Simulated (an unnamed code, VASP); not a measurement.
# Cross-check of GeI2 between VASP and the unnamed code, part 2 of 2

Wanted: the spread between two codes on one cell, functional and k mesh. The cell is taken from a series of VASP runs on this material, whose earlier steps may have relaxed, scaled or displaced it; both programs get it as it stands. Other levels of theory on this material are compared in a session of their own.

VASP 6.6.1 and the unnamed code.

So far. Step 2 (VASP: band structure, PBEsol, spin-orbit coupling): The run ends at a pressure of 0.82 GPa, with forces up to 0.019 eV/Å.

### 3. The unnamed code: band structure, PBEsol, spin-orbit coupling

Level of this step: the unnamed code beside VASP: Kohn-Sham DFT, plane waves, PBEsol, spin-orbit coupling (unnamed code).

The unnamed code runs on its fully relativistic PAW (standard-fr) files.

The same cell, functional, mesh and smearing now go to the unnamed code, which takes its cutoff from its data sets.

input.yaml reads:

```yaml
crystal:
  lattice:
    - [4.130000036, 0.0, 0.0]
    - [-2.065000018, 3.576684949, 0.0]
    - [0.0, 0.0, 6.79]
  atoms:
    - { symbol: Ge, position: [0.0, 0.0, 0.0] }
    - { symbol: I, position: [0.333333333, 0.666666667, 0.2583347488] }
    - { symbol: I, position: [0.666666667, 0.333333333, 0.7416652512] }
hamiltonian:
  xc: pbesol
  pseudopotentials: { kind: paw_fr }
magnetization:
  noncollinear: true
  spin_orbit: true
kpoints:
  mp_grid: { grid: [8, 8, 4] }
  band_path:
    path:
      - [0.0, 0.0, 0.0]
      - [0.13333, 0.0, 0.0]
      - [0.3, 0.0, 0.0]
      - [0.46667, 0.0, 0.0]
      - [0.46667, 0.06667, 0.0]
      - [0.41111, 0.17778, 0.0]
      - [0.35556, 0.28889, 0.0]
      - [0.28889, 0.28889, 0.0]
      - [0.17778, 0.17778, 0.0]
      - [0.06667, 0.06667, 0.0]
      - [0.0, 0.0, 0.03333]
      - [0.0, 0.0, 0.2]
      - [0.0, 0.0, 0.36667]
      - [0.0, 0.0, 0.5]
      - [0.16667, 0.0, 0.5]
      - [0.3, 0.0, 0.5]
      - [0.46667, 0.0, 0.5]
      - [0.46667, 0.06667, 0.5]
      - [0.41111, 0.17778, 0.5]
      - [0.35556, 0.28889, 0.5]
      - [0.28889, 0.28889, 0.5]
      - [0.17778, 0.17778, 0.5]
      - [0.06667, 0.06667, 0.5]
      - [0.5, 0.0, 0.46667]
      - [0.5, 0.0, 0.3]
      - [0.5, 0.0, 0.13333]
      - [0.33333, 0.33333, 0.0]
      - [0.33333, 0.33333, 0.16667]
      - [0.33333, 0.33333, 0.33333]
      - [0.33333, 0.33333, 0.5]
    npoints: 1
scf:
  occupations: { method: gaussian, width: 0.02 }
  n_extra_bands: 14
output:
  forces: true
  stress: true
  eigenvalues: true
```

The run is started by

```bash
$ dft run input.yaml --threads 2 --pin off --max-ram 4608MiB --backend cpu --events-out ev --progress --plain --runs-dir out
```

Numbers of over 12 decimals in the logs are rounded to 6 here.

What it wrote:

```text
scf.n_extra_bands = 14 over 48 filled bands (N_el = 48.0): the run solves 62 bands
Engine: dft, aarch64-unknown-linux-gnu
Pseudopotentials: kind: paw_fr
Pseudopotential: Ge, paw_fr, valence charge 14, recommended cutoff 420 eV (normal), Ge.paw#standard-fr
Pseudopotential: I, paw_fr, valence charge 17, recommended cutoff 420 eV (normal), I.paw#standard-fr
Functional definition: PBEsol
  exchange = pbesol_x
  correlation = pbesol_c
non-collinear run that drives no moment, with spin-orbit: no starting moment large enough to seed its density (crystal.atoms[].spin), no starting occupations that ask for one, no magnetisation constraint and no magnetic field, so the semilocal B_xc is pinned to zero
Crystal: 3 atoms, lattice volume = 100.300 Å³
Basis set: ecut = 420 eV, 1967 PW (Γ), exchange–correlation on 60×60×96 points (8 copies of the dense FFT grid, shifted against one another)
Bands: 62, of which v1, the nominal top of the filled ones, is band 48 counted from 1 (47 counted from 0)
Symmetry: 12 space group operations + 12 with time reversal
Magnetic group: BNS 164.86 (UNI 1316), of the structure as read, at distance tolerance 4.6e-5 Å
k-points: 35 of 256
Projection manifold: j_resolved (fully-relativistic pseudo-atomic orbitals)
Non-local potential: Ge, projectors of the file, l = 0: 2, l = 1: 4, l = 2: 6, l = 3: 2
Non-local potential: I, projectors of the file, l = 0: 2, l = 1: 4, l = 2: 4, l = 3: 4
PAW form: soft (Blöchl's): semilocal exchange-correlation on the pseudo side does not see the compensation charge
PAW frozen core: Ge, regenerated for the run's functional, and the local potential with it (the file was generated under x = pbe(κ = 0.804, μ = 0.219515), c = pbe(β = 0.066725))
PAW frozen core: I, regenerated for the run's functional, and the local potential with it (the file was generated under x = pbe(κ = 0.804, μ = 0.219515), c = pbe(β = 0.066725))
PAW one-centre angular grid: Ge, 590 points (default); XC on 64 Gauss nodes
PAW one-centre angular grid: I, 590 points (default); XC on 64 Gauss nodes
Initial density: superposition of atomic densities (chi_scale 0.1, normalization cell, long waves kept (reshape's long-wave potential 0.17 eV rms))
Initial wavefunctions: pseudopotential atomic-orbital guess
Functional: x = pbesol(κ = 0.804, μ = 0.123457), c = pbesol(β = 0.046)
SCF iter   1: F=—  HF=-19126.193462 eV  |F-HF|=—  |Δ(HF+E_count)|=         —  Δρ=3.48e-2  dr2=4.54e0  dr2_m=0.00e0 (ungated)  ethr=3.10e-3  |M|=0.00e0 ∫|m|=0.00e0 μB  |m|>n=0.0e0 m-floor=0.0e0 τ_xc=0.0e0  β_m=0.30  ⟨swp⟩=10.3  Hψ=6223  notcnv=0  defer=20
preconditioner: auto → Resta (q_TF=auto, 2.413 Å⁻¹)  ε∞=3.3  [insulator: Δε(μ)=1.012 eV  Ē_g=10.390 eV  σ=0.020 eV  W_gap=1.00  n_scr=22 (ndim 8)  ℏωp=15.7 eV  f_vac=0.048  D(μ)=0.00/eV (n_scr^D=0)  ε∞_Penn≈3.3]
spin=Noncollinear: Resta preconditioning applied to the charge; magnetization (m_x, m_y, m_z) channels mix plain (no charge-response kernel on spin).
SCF iter   2: F=—  HF=-19125.324940 eV  |F-HF|=—  |Δ(HF+E_count)|=   8.69e-1  Δρ=1.72e-2  dr2=8.99e-1  dr2_m=0.00e0 (ungated)  ethr=3.10e-3  |M|=0.00e0 ∫|m|=0.00e0 μB  |m|>n=0.0e0 m-floor=0.0e0 τ_xc=0.0e0  β_m=0.41  ⟨swp⟩=3.6  Hψ=1817  notcnv=0  defer=258
SCF iter   3: F=—  HF=-19125.113719 eV  |F-HF|=—  |Δ(HF+E_count)|=   2.11e-1  Δρ=5.50e-3  dr2=2.46e-2  dr2_m=0.00e0 (ungated)  ethr=1.87e-3  |M|=0.00e0 ∫|m|=0.00e0 μB  |m|>n=0.0e0 m-floor=0.0e0 τ_xc=0.0e0  β_m=0.56  ⟨swp⟩=3.0  Hψ=1341  notcnv=0  defer=258
SCF iter   4: F=—  HF=-19125.111314 eV  |F-HF|=—  |Δ(HF+E_count)|=   2.41e-3  Δρ=1.58e-3  dr2=2.66e-3  dr2_m=0.00e0 (ungated)  ethr=5.13e-5  |M|=0.00e0 ∫|m|=0.00e0 μB  |m|>n=0.0e0 m-floor=0.0e0 τ_xc=0.0e0  β_m=0.63  ⟨swp⟩=3.1  Hψ=1966  notcnv=0  defer=256
SCF iter   5: F=—  HF=-19125.111797 eV  |F-HF|=—  |Δ(HF+E_count)|=   4.83e-4  Δρ=4.06e-4  dr2=1.90e-4  dr2_m=0.00e0 (ungated)  ethr=5.55e-6  |M|=0.00e0 ∫|m|=0.00e0 μB  |m|>n=0.0e0 m-floor=0.0e0 τ_xc=0.0e0  β_m=0.77  ⟨swp⟩=2.0  Hψ=1494  notcnv=0  defer=256
SCF iter   6: F=—  HF=-19125.111883 eV  |F-HF|=—  |Δ(HF+E_count)|=   8.61e-5  Δρ=1.10e-4  dr2=1.49e-5  dr2_m=0.00e0 (ungated)  ethr=3.96e-7  |M|=0.00e0 ∫|m|=0.00e0 μB  |m|>n=0.0e0 m-floor=0.0e0 τ_xc=0.0e0  β_m=0.83  ⟨swp⟩=2.0  Hψ=1298  notcnv=0  defer=256
SCF iter   7: F=—  HF=-19125.111921 eV  |F-HF|=—  |Δ(HF+E_count)|=   3.84e-5  Δρ=3.22e-5  dr2=1.64e-6  dr2_m=0.00e0 (ungated)  ethr=3.11e-8  |M|=0.00e0 ∫|m|=0.00e0 μB  |m|>n=0.0e0 m-floor=0.0e0 τ_xc=0.0e0  β_m=0.92  ⟨swp⟩=2.2  Hψ=1301  notcnv=0  defer=256
SCF iter   8: F=—  HF=-19125.111924 eV  |F-HF|=—  |Δ(HF+E_count)|=   3.21e-6  Δρ=9.15e-6  dr2=1.34e-7  dr2_m=0.00e0 (ungated)  ethr=3.41e-9  |M|=0.00e0 ∫|m|=0.00e0 μB  |m|>n=0.0e0 m-floor=0.0e0 τ_xc=0.0e0  β_m=0.92  ⟨swp⟩=3.0  Hψ=1800  notcnv=0  defer=256
SCF iter   9: F=-19125.111925 eV  HF=-19125.111925 eV  |F-HF|=2.01e-8  |Δ(HF+E_count)|=   2.07e-7  Δρ=2.71e-6  dr2=1.14e-8  dr2_m=0.00e0 (ungated)  ethr=2.08e-10  |M|=0.00e0 ∫|m|=0.00e0 μB  |m|>n=0.0e0 m-floor=0.0e0 τ_xc=0.0e0  ⟨swp⟩=14.5  Hψ=5598  notcnv=0
SCF 1 converged in 9 iterations: F = -19125.111925 eV  dr2 = 1.14e-8
  greatest PAW one-centre occupation: 0.999 electrons in one spin orbital (limit 2), on the I atom at site 1 (counted from 0), in its partial waves of l = 2
NSCF: frozen V_eff on 30 k-points
SCF converged after 9 iterations
Magnetization: |M| = 0.0000 μB,  M = (+0.0000, +0.0000, +0.0000) μB
Absolute magnetization: 0.0000 μB (∫|m|)
  site 0: m = (+0.0000, +0.0000, +0.0000) μB, |m| = 0.0000 μB  (R = 1.22 Å)
  site 1: m = (+0.0000, +0.0000, +0.0000) μB, |m| = 0.0000 μB  (R = 1.22 Å)
  site 2: m = (+0.0000, +0.0000, +0.0000) μB, |m| = 0.0000 μB  (R = 1.22 Å)
Free energy (F): -19125.111925 eV
Harris-Foulkes:  -19125.111925 eV  (|F-HF|=2.01e-8)
Internal energy: -19125.111925 eV  (E = F + TS)
E sigma→0 (E₀):  -19125.111925 eV
Fermi energy:    7.564346 eV
--- Per-component energies (eV) ---
  E_band       = -909.569030
  E_kinetic    = 488.172522
  E_local      = -6527.924136  (includes V_loc(G=0)·N_el)
  E_nonlocal   = 237.409221
  E_hartree    = 3173.751012
  E_xc         = -329.226436
  E_vxc        = -321.018166  (∫ρ·V_xc dr)
  E_paw        = -11451.411251  (= ΣΔE_a)
  E_vpaw       = -1133.714246  (= ΣTr[D̂ρ^β])
  E_aug_tail   = 0.000350  (compensation charges beyond the density's cutoff)
  E_ewald      = -4717.636190
  E_core_change = 1.752985  (= ΣΔE_core)
  E_smearing   = -0.000000  (= −TS)
  E_closure    = 0.000000  (closes the sum)
  Σ components = -19125.111925   (vs F -19125.111925, Δ=0.00e0)
--- Forces (eV/Å), atoms counted from 1 ---
  atom   1  Ge    -0.00000000     0.00000000     0.00000000
  atom   2  I      0.00000000    -0.00000000     0.01124018
  atom   3  I      0.00000000     0.00000000    -0.01124018
  max |Σ_I F_I| component: 5.26e-31 eV/Å
--- Stress (GPa, compression-positive) ---
        1.039770       0.000000      -0.000000
        0.000000       1.039770       0.000000
       -0.000000      -0.000000       0.592470
  P = ⅓ Tr σ = 0.8907 GPa (8.907 kbar)
--- Band table (eV; the first three rows and the last of 35) ---
  k-point 0: bands = [... 44 lower, 5.6115, 5.6115, 5.7354, 5.7354, 8.6409, 8.6409, 9.1314, 9.1314, ... 10 higher]
  k-point 1: bands = [... 44 lower, 5.8385, 5.8385, 6.3626, 6.3626, 8.5252, 8.5252, 9.0070, 9.0070, ... 10 higher]
  k-point 2: bands = [... 44 lower, 5.9115, 5.9115, 6.7363, 6.7363, 8.3924, 8.3924, 8.8919, 8.8919, ... 10 higher]
  k-point 34: bands = [... 44 lower, 5.2522, 5.2522, 6.2666, 6.2666, 9.2839, 9.2839, 9.3872, 9.3872, ... 10 higher]
```

The job ended after 71 s (2 threads of Arm Neoverse N1, shared host; peak memory 0.75 GiB).

In the SCF lines HF is the Harris–Foulkes energy and dr2 the Hartree energy of the density residual, in eV; the loop may stop once dr2 is under the threshold and the program's other checks hold. Hψ counts applications of the Hamiltonian.

### 4. Comparison

Known differences besides the potentials themselves: spin-orbit coupling enters by fully relativistic files in the unnamed code and inside the spheres in VASP; the data sets hold 48 valence electrons in the unnamed code (fully relativistic PAW (standard-fr) files) and 28 in VASP; the cutoff is 420 eV in the unnamed code and 410 eV in VASP; the unnamed code makes its cores anew for this functional, VASP keeps those of its PBE data sets. Total energies have different zeros and are not compared.

Both answers:

```csv
quantity,unnamed code,VASP,difference
pressure (GPa),0.89,0.82,+0.08
gap over the path points (eV),1.656,1.655,+0.001
```

Levels at points of the path, from each program's valence-band top (eV; 8 filled, then empty):

```csv
k (reciprocal lattice),unnamed code,VASP
0.000 0.000 0.000,-1.20 -1.20 -1.14 -1.14 -1.12 -1.12 -1.00 -1.00 1.91 1.91 2.40 2.40 2.63 2.63,-1.20 -1.20 -1.15 -1.15 -1.12 -1.12 -1.00 -1.00 1.91 1.91 2.40 2.40 2.62 2.62
0.133 0.000 0.000,-1.81 -1.81 -1.47 -1.47 -0.92 -0.92 -0.29 -0.29 2.08 2.08 2.56 2.56 2.72 2.72,-1.81 -1.81 -1.45 -1.45 -0.92 -0.92 -0.29 -0.29 2.08 2.08 2.56 2.56 2.72 2.72
0.300 0.000 0.000,-2.56 -2.56 -1.90 -1.90 -1.15 -1.15 -0.53 -0.53 2.23 2.23 2.89 2.89 3.46 3.46,-2.56 -2.56 -1.87 -1.87 -1.15 -1.15 -0.53 -0.53 2.23 2.23 2.89 2.89 3.46 3.46
0.467 0.000 0.000,-2.87 -2.87 -2.68 -2.68 -1.43 -1.43 -0.73 -0.73 2.14 2.14 2.92 2.92 4.11 4.11,-2.86 -2.86 -2.66 -2.66 -1.42 -1.42 -0.73 -0.73 2.14 2.14 2.92 2.92 4.11 4.11
0.467 0.067 0.000,-3.02 -3.02 -2.67 -2.67 -1.55 -1.55 -0.77 -0.77 2.36 2.36 2.92 2.92 4.15 4.15,-3.02 -3.02 -2.66 -2.66 -1.54 -1.54 -0.77 -0.77 2.36 2.36 2.93 2.93 4.16 4.16
0.411 0.178 0.000,-3.40 -3.40 -2.64 -2.64 -2.08 -2.08 -0.92 -0.92 3.18 3.18 3.29 3.29 4.11 4.11,-3.39 -3.39 -2.62 -2.62 -2.08 -2.08 -0.91 -0.91 3.18 3.18 3.29 3.29 4.12 4.12
0.356 0.289 0.000,-3.56 -3.56 -2.65 -2.65 -2.42 -2.42 -1.15 -1.15 3.69 3.69 3.88 3.88 4.09 4.09,-3.56 -3.56 -2.64 -2.64 -2.41 -2.41 -1.15 -1.15 3.70 3.70 3.89 3.89 4.10 4.10
0.289 0.289 0.000,-3.44 -3.44 -2.74 -2.74 -2.23 -2.23 -1.09 -1.09 3.55 3.55 3.86 3.86 3.99 3.99,-3.43 -3.43 -2.74 -2.74 -2.23 -2.23 -1.08 -1.08 3.56 3.56 3.87 3.87 4.00 4.00
0.178 0.178 0.000,-2.52 -2.52 -2.10 -2.10 -1.36 -1.36 -0.50 -0.50 2.83 2.83 2.99 2.99 3.28 3.28,-2.49 -2.49 -2.10 -2.10 -1.36 -1.36 -0.50 -0.50 2.83 2.83 2.99 2.99 3.28 3.28
0.067 0.067 0.000,-1.70 -1.70 -1.38 -1.38 -0.98 -0.98 -0.35 -0.35 2.15 2.15 2.42 2.42 2.68 2.68,-1.68 -1.68 -1.38 -1.38 -0.98 -0.98 -0.35 -0.35 2.16 2.16 2.42 2.42 2.68 2.68
```

At this near-relaxed geometry the largest component of a force difference is 8 meV/Å. Among the levels compared at these points, filled levels agree within 37 meV and empty ones within 10 meV. The unnamed code's pressure holds a Pulay correction of 0.02 GPa; VASP's holds none.

### 5. What came out

```yaml
difference_in_gap_over_the_path_points_band_structure_pbesol_spin_orbit_coupling: 6.0e-4 eV
```

**Reading.** The difference in gap over the path points is 6.0e-4 eV (band structure, PBEsol, spin-orbit coupling), within the 0.08 eV picked in this series as the mark of a large difference. 6 further runs of this series are not shown here. How closely two codes agree says nothing of how well the functional describes the real material.

[Lines on the potential files, build, host, timing and source positions are cut from VASP's logs without a mark.]

[Logs are printed without paths, hosts, clocks, repeated set-up lines and the standing remarks that a program may print on its own settings, such as how far it seeks lower states.]

[Hosts, paths, dates, database ids (printed as entryN), source tags and the programs' standing remarks are cut or masked in the printed files.]
